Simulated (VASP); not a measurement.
# VRu (P4/mmm) in VASP: notebook

The runs below take VRu through single point, with PBE.

Everything below comes from runs of VASP 6.6.1. Logs are shortened: lines on timing, memory, paths and dates and some standing lists are left out, and cuts for length are marked.

### 1 Starting point

It takes space group P4/mmm (No. 123, tetragonal). Conventional cell: a = 2.960 Å, b = 2.960 Å, c = 3.090 Å, α = 90.00°, β = 90.00°, γ = 90.00°. V (site symmetry 4/mmm) has 8 Ru at 2.60 Å and 4 V at 2.96 Å as nearest neighbours. Ru (site symmetry 4/mmm) is surrounded by 8 V at 2.60 Å and 4 Ru at 2.96 Å.

### 2 Single point, PBE, collinear spin, typed start

Contents of INCAR:

```
PREC = Accurate
ENCUT = 520
EDIFF = 1E-7
ISMEAR = 0
SIGMA = 0.1
LREAL = False
LASPH = True
NELM = 150
ALGO = Fast
ISIF = 2
LWAVE = False
LCHARG = False
ISPIN = 2
MAGMOM = 2 0
LORBIT = 11
LMAXMIX = 4
GGA = PE
NBANDS = 24
```

Contents of KPOINTS:

```
regular mesh
0
Gamma
  6 6 6
```

Contents of POSCAR:

```
VRu
1.0
    2.9600000000      0.0000000000      0.0000000000
    0.0000000000      2.9600000000      0.0000000000
    0.0000000000      0.0000000000      3.0900000000
V Ru
1 1
Direct
    0.5000000000      0.5000000000      0.5000000000
    0.0000000000      0.0000000000      0.0000000000
```

Potentials or basis: VASP PAW PBE potentials, release 64 (V_sv, Ru_pv).

Started as:

```sh
cat potpaw_PBE.64/V_sv/POTCAR potpaw_PBE.64/Ru_pv/POTCAR > POTCAR
mpirun -np 1 vasp_std > vasp.out
```

OUTCAR:

```text
PREC = Accurate
   ENCUT = 520
   EDIFF = 1E-7
   ISMEAR = 0
   LREAL = False
   LASPH = True
   NELM = 150
   ISIF = 2
   ISPIN = 2
   LORBIT = 11
   GGA = PE

 ion  position               nearest neighbor table
   1  0.500  0.500  0.500-   2 2.60   2 2.60   2 2.60   2 2.60   2 2.60   2 2.60   2 2.60   2 2.60

   2  0.000  0.000  0.000-   1 2.60   1 2.60   1 2.60   1 2.60   1 2.60   1 2.60   1 2.60   1 2.60

  LATTYP: Found a simple tetragonal cell.
 ALAT       =     2.9600000000
 C/A-ratio  =     1.0439189189

  Lattice vectors:

 A1 = (   2.9600000000,   0.0000000000,   0.0000000000)
 A2 = (   0.0000000000,   2.9600000000,   0.0000000000)
 A3 = (   0.0000000000,   0.0000000000,   3.0900000000)

Analysis of symmetry for initial positions (statically):
=====================================================================
 Subroutine PRICEL returns:
 Original cell was already a primitive cell.

 Routine SETGRP: Setting up the symmetry group for a
 simple tetragonal supercell.

 Subroutine GETGRP returns: Found 16 space group operations
 (whereof 16 operations were pure point group operations)
 out of a pool of 16 trial point group operations.

The static configuration has the point symmetry D_4h.

Analysis of symmetry for dynamics (positions and initial velocities):
=====================================================================
 Subroutine PRICEL returns:
 Original cell was already a primitive cell.

 Routine SETGRP: Setting up the symmetry group for a
 simple tetragonal supercell.

 Subroutine GETGRP returns: Found 16 space group operations
 (whereof 16 operations were pure point group operations)
 out of a pool of 16 trial point group operations.

The dynamic configuration has the point symmetry D_4h.

Analysis of structural, dynamic, and magnetic symmetry:
=====================================================================
 Subroutine PRICEL returns:
 Original cell was already a primitive cell.

 Routine SETGRP: Setting up the symmetry group for a
 simple tetragonal supercell.

 Subroutine GETGRP returns: Found 16 space group operations
 (whereof 16 operations were pure point group operations)
 out of a pool of 16 trial point group operations.

The overall configuration has the point symmetry D_4h.

 Subroutine INISYM returns: Found 16 space group operations
 (whereof 16 operations are pure point group operations),
 and found     1 'primitive' translations

----------------------------------------------------------------------------------------

                                     Primitive cell

  volume of cell :      27.0733

  direct lattice vectors                    reciprocal lattice vectors
     2.960000000  0.000000000  0.000000000     0.337837838  0.000000000  0.000000000
     0.000000000  2.960000000  0.000000000     0.000000000  0.337837838  0.000000000
     0.000000000  0.000000000  3.090000000     0.000000000  0.000000000  0.323624595

  length of vectors
     2.960000000  2.960000000  3.090000000     0.337837838  0.337837838  0.323624595

  position of ions in fractional coordinates (direct lattice)
     0.500000000  0.500000000  0.500000000
     0.000000000  0.000000000  0.000000000

  ion indices of the primitive-cell ions
   primitive index   ion index
                 1           1
                 2           2

----------------------------------------------------------------------------------------

 KPOINTS: regular mesh

Automatic generation of k-mesh.
 Grid dimensions read from file:
 generate k-points for:    6    6    6

 Generating k-lattice:

  Cartesian coordinates                     Fractional coordinates (reciprocal lattice)
     0.056306306  0.000000000  0.000000000     0.166666667  0.000000000  0.000000000
     0.000000000  0.056306306  0.000000000     0.000000000  0.166666667  0.000000000
     0.000000000  0.000000000  0.053937433     0.000000000  0.000000000  0.166666667

  Length of vectors
     0.056306306  0.056306306  0.053937433

  Shift w.r.t. Gamma in fractional coordinates (k-lattice)
     0.000000000  0.000000000  0.000000000

 Subroutine IBZKPT returns following result:
 ===========================================

 Found     40 irreducible k-points:

 Following reciprocal coordinates:
            Coordinates               Weight
  0.000000  0.000000  0.000000      1.000000
  0.166667  0.000000  0.000000      4.000000
  0.333333  0.000000  0.000000      4.000000
  0.500000  0.000000  0.000000      2.000000
  0.166667  0.166667  0.000000      4.000000
  0.333333  0.166667  0.000000      8.000000
[... 16 lines left out ...]
  0.333333  0.000000  0.333333      8.000000
  0.500000  0.000000  0.333333      4.000000
 [... further k-points ...]
   k-points           NKPTS =     40   k-points in BZ     NKDIM =     40   number of bands    NBANDS=     24
   number of dos      NEDOS =    301   number of ions     NIONS =      2
   total plane-waves  NPLWV =  13824
   dimension x,y,z NGX =    24 NGY =   24 NGZ =   24
   dimension x,y,z NGXF=    48 NGYF=   48 NGZF=   48
   ions per type =               1   1
   NGX,Y,Z   is equivalent  to a cutoff of  13.48, 13.48, 12.91 a.u.
   NGXF,Y,Z  is equivalent  to a cutoff of  26.96, 26.96, 25.82 a.u.
 SYSTEM =  unknown system
   PREC   = accura    normal or accurate (medium, high low for compatibility)
   ISTART =      0    job   : 0-new  1-cont  2-samecut
   ICHARG =      2    charge: 1-file 2-atom 10-const
   ISPIN  =      2    spin polarized calculation?
   LNONCOLLINEAR =      F non collinear calculations
   LSORBIT =      F    spin-orbit coupling
   LASPH  =      T    aspherical Exc in radial PAW
   ENCUT  =  520.0 eV  38.22 Ry    6.18 a.u.   5.50  5.50  5.75*2*pi/ulx,y,z
   NELM   =    150;   NELMIN=  2; NELMDL= -5     # of ELM steps
   EDIFF  = 0.1E-06   stopping-criterion for ELM
   LREAL  =      F    real-space projection
   EDIFFG = 0.1E-05   stopping-criterion for IOM
   NSW    =      0    number of steps for IOM
   IBRION =     -1    ionic relax: 0-MD 1-quasi-New 2-CG
   NFREE  =      0    steps in history (QN), initial steepest desc. (CG)
   ISIF   =      2    stress and relaxation
   ISYM   =      2    0-nonsym 1-usesym 2-fastsym
   POTIM  = 0.5000    time-step for ionic-motion
   TEBEG  =    0.0;   TEEND  =   0.0 temperature during run
   PSTRESS=    0.0 pullay stress
   NELECT =      27.0000    total number of electrons
   NUPDOWN=      -1.0000    fix difference up-down
   EMIN   =  10.00;   EMAX   =-10.00  energy-range for DOS
   EFERMI =   0.00;   METHOD = LEGACY
   ISMEAR =     0;   SIGMA  =   0.10  broadening in eV -4-tet -1-fermi 0-gaus
   EFERMI_NEDOS =   21; number of points for ismear=-14 and -15
   IALGO  =     68    algorithm
   IMIX   =      4    mixing-type and parameters
     AMIX     =   0.40;   BMIX     =  1.00
     AMIX_MAG =   1.60;   BMIX_MAG =  1.00
  volume/ion in A,a.u.               =      13.54        91.35
  Fermi-wavevector in a.u.,A,eV,Ry     =   1.635619  3.090872 36.398975  2.675249
  Thomas-Fermi vector in A             =   2.727062
   LORBIT       =     11    0 simple, 1 ext, 2 COOP (PROOUT), +10 PAW based schemes
   GGA     = PE    functional components
   LHFCALC =     F    Hartree Fock is set to
   AEXX    =    0.0000 exact exchange contribution
   IVDW    =     0    specifies the selected vdW correction
   LEPSILON=     F    determine dielectric tensor
   LRPA    =     F    only Hartree local field effects (RPA)
 spin polarized calculation
 RMM-DIIS sequential band-by-band and
 Gauss-broadening in eV      SIGMA  =   0.10
  energy-cutoff  :      520.00
  volume of cell :       27.07
 maximum number of plane-waves:       746
 NGX is ok and might be reduce to    24
   NGX = 11   NGY = 11   NGZ = 11

 number of electron      27.0000005 magnetization       0.0000440

 Free energy of the ion-electron system (eV)
  ---------------------------------------------------
  ext. energy  EPLUGINS =         0.00000000
  ---------------------------------------------------
  free energy    TOTEN  =       -18.67904634 eV

  energy without entropy =      -18.66399040  energy(sigma->0) =      -18.67151837

 E-fermi :  11.8961     XC(G=0): -13.5205

 val. band max:       11.8919246001   @ k =   0.1667   0.0000   0.3333
 cond. band min:      11.9137128530   @ k =   0.3333   0.0000   0.0000
 fundamental gap:      0.0217882529
 Fermi energy:        11.8961333026

 spin component 1

 k-point     1 :       0.0000    0.0000    0.0000
  band No.  band energies     occupation
      1     -52.9319      1.00000
      2     -31.3035      1.00000
      3     -31.2324      1.00000
      4     -31.2324      1.00000
      5     -26.6670      1.00000
      6     -26.6588      1.00000
[... 16 lines left out ...]
     23      29.0969      0.00000
     24      29.5527      0.00000
[... 598 lines left out ...]
      2     -31.4509      1.00000
      3     -31.3963      1.00000
      4     -31.1862      1.00000
      5     -26.8159      1.00000
      6     -26.7290      1.00000
[... 16 lines left out ...]
     23      26.7853      0.00000
     24      27.2531      0.00000

 [... further k-points ...]

 spin component 2

 k-point     1 :       0.0000    0.0000    0.0000
  band No.  band energies     occupation
      1     -52.9319      1.00000
      2     -31.3035      1.00000
      3     -31.2324      1.00000
      4     -31.2324      1.00000
      5     -26.6670      1.00000
      6     -26.6587      1.00000
[... 16 lines left out ...]
     23      29.5527      0.00000
     24      30.4224      0.00000
[... 598 lines left out ...]
      2     -31.4509      1.00000
      3     -31.3963      1.00000
      4     -31.1862      1.00000
      5     -26.8159      1.00000
      6     -26.7289      1.00000
[... 16 lines left out ...]
     23      26.7853      0.00000
     24      27.2531      0.00000

 [... further k-points ...]

------------------------ aborting loop because EDIFF is reached ----------------------------------------

  FORCE on cell =-STRESS in cart. coord.  units (eV):
  Direction    XX          YY          ZZ          XY          YZ          ZX
  --------------------------------------------------------------------------------------
  -------------------------------------------------------------------------------------
  Total        0.2515349      0.2515349     -0.0799789      0.0000000      0.0000000      0.0000000
  in kB       14.8856219     14.8856219     -4.7330802      0.0000000      0.0000000      0.0000000
  external PRESSURE =       8.3460546 kB  Pullay stress =       0.0000000 kB

 VOLUME and BASIS-vectors are now :
 -----------------------------------------------------------------------------
  energy-cutoff  :      520.00
  volume of cell :       27.07
      direct lattice vectors                 reciprocal lattice vectors
     2.960000000  0.000000000  0.000000000     0.337837838  0.000000000  0.000000000
     0.000000000  2.960000000  0.000000000     0.000000000  0.337837838  0.000000000
     0.000000000  0.000000000  3.090000000     0.000000000  0.000000000  0.323624595

 POSITION                                       TOTAL-FORCE (eV/Angst)
 -----------------------------------------------------------------------------------
      1.48000      1.48000      1.54500         0.000000      0.000000      0.000000
      0.00000      0.00000      0.00000         0.000000      0.000000      0.000000
 -----------------------------------------------------------------------------------
    total drift:                                0.000000      0.000000     -0.000000

  FREE ENERGIE OF THE ION-ELECTRON SYSTEM (eV)
  ---------------------------------------------------
  free  energy   TOTEN  =       -18.6790463429 eV

  energy  without entropy=      -18.6639904046  energy(sigma->0) =      -18.67151837

 total charge

# of ion       s       p       d       tot
------------------------------------------
    1        2.329   6.256   2.990  11.576
    2        0.411   6.296   6.000  12.707
--------------------------------------------------
tot          2.740  12.553   8.990  24.283

 magnetization (x)

# of ion       s       p       d       tot
------------------------------------------
    1       -0.000  -0.000   0.000   0.000
    2        0.000   0.000   0.000   0.000
--------------------------------------------------
tot         -0.000  -0.000   0.000   0.000
```

Run time: 60 s. Hardware: 1 thread of Intel Xeon Platinum 8488C (Sapphire Rapids), shared host; peak memory 0.17 GiB.

Results:

| Property | Result |
| --- | --- |
| Free energy | -18.6790 eV |
| Pressure | 0.8 GPa |
| Band gap on the k mesh | none (metal or under the smearing width) |
| Net moment | 0.00 μB per cell |
| Valence electrons inside the program's atomic spheres | V 11.58; Ru 12.71 |

### 3 Single point, PBE

Contents of INCAR:

```
SYSTEM = VRu
PREC = Accurate
ENCUT = 520
EDIFF = 1E-6
ISMEAR = 0
SIGMA = 0.1
LREAL = .FALSE.
LASPH = .TRUE.
NELM = 100
ALGO = Fast
ISIF = 2
LWAVE = .FALSE.
LCHARG = .FALSE.
GGA = PE
NBANDS = 20
ISYM = 0
```

Contents of KPOINTS:

```
Automatic mesh
0
Gamma
  2 2 1
  0.06 0.3 0.45
```

POSCAR is that of step 2.

Potentials or basis: VASP PAW PBE potentials, release 64 (V_sv, Ru_pv).

Started as:

```sh
cat potpaw_PBE.64/V_sv/POTCAR potpaw_PBE.64/Ru_pv/POTCAR > POTCAR
mpirun -np 1 vasp_std > vasp.out
```

Run time: 11 s. Hardware: 1 thread of Intel Xeon Platinum 8488C (Sapphire Rapids), shared host; peak memory 0.14 GiB.

The run converged. Its results:

* Free energy: -16.1516 eV
* Pressure: 13.7 GPa
* Band gap on the k mesh: none (metal or under the smearing width)

Stress tensor (GPa, compression positive):
```
21.54  0.00  0.00
 0.00 21.54  0.00
 0.00  0.00 -1.93
```

Levels at points of the mesh, in eV from the Fermi level:
| k point | band 9 | band 10 | band 11 | band 12 | band 13 | band 14 | band 15 | band 16 | band 17 | band 18 |
| --- | --- | --- | --- | --- | --- | --- | --- | --- | --- | --- |
| (0.03, 0.15, 0.45) | -4.26 | -3.80 | -2.58 | -2.13 | -1.88 | -0.50 | -0.03 | 0.95 | 1.42 | 1.69 |

Caveat: the k mesh is coarse (spacing up to 2.03 Å⁻¹), so the values aren't converged.
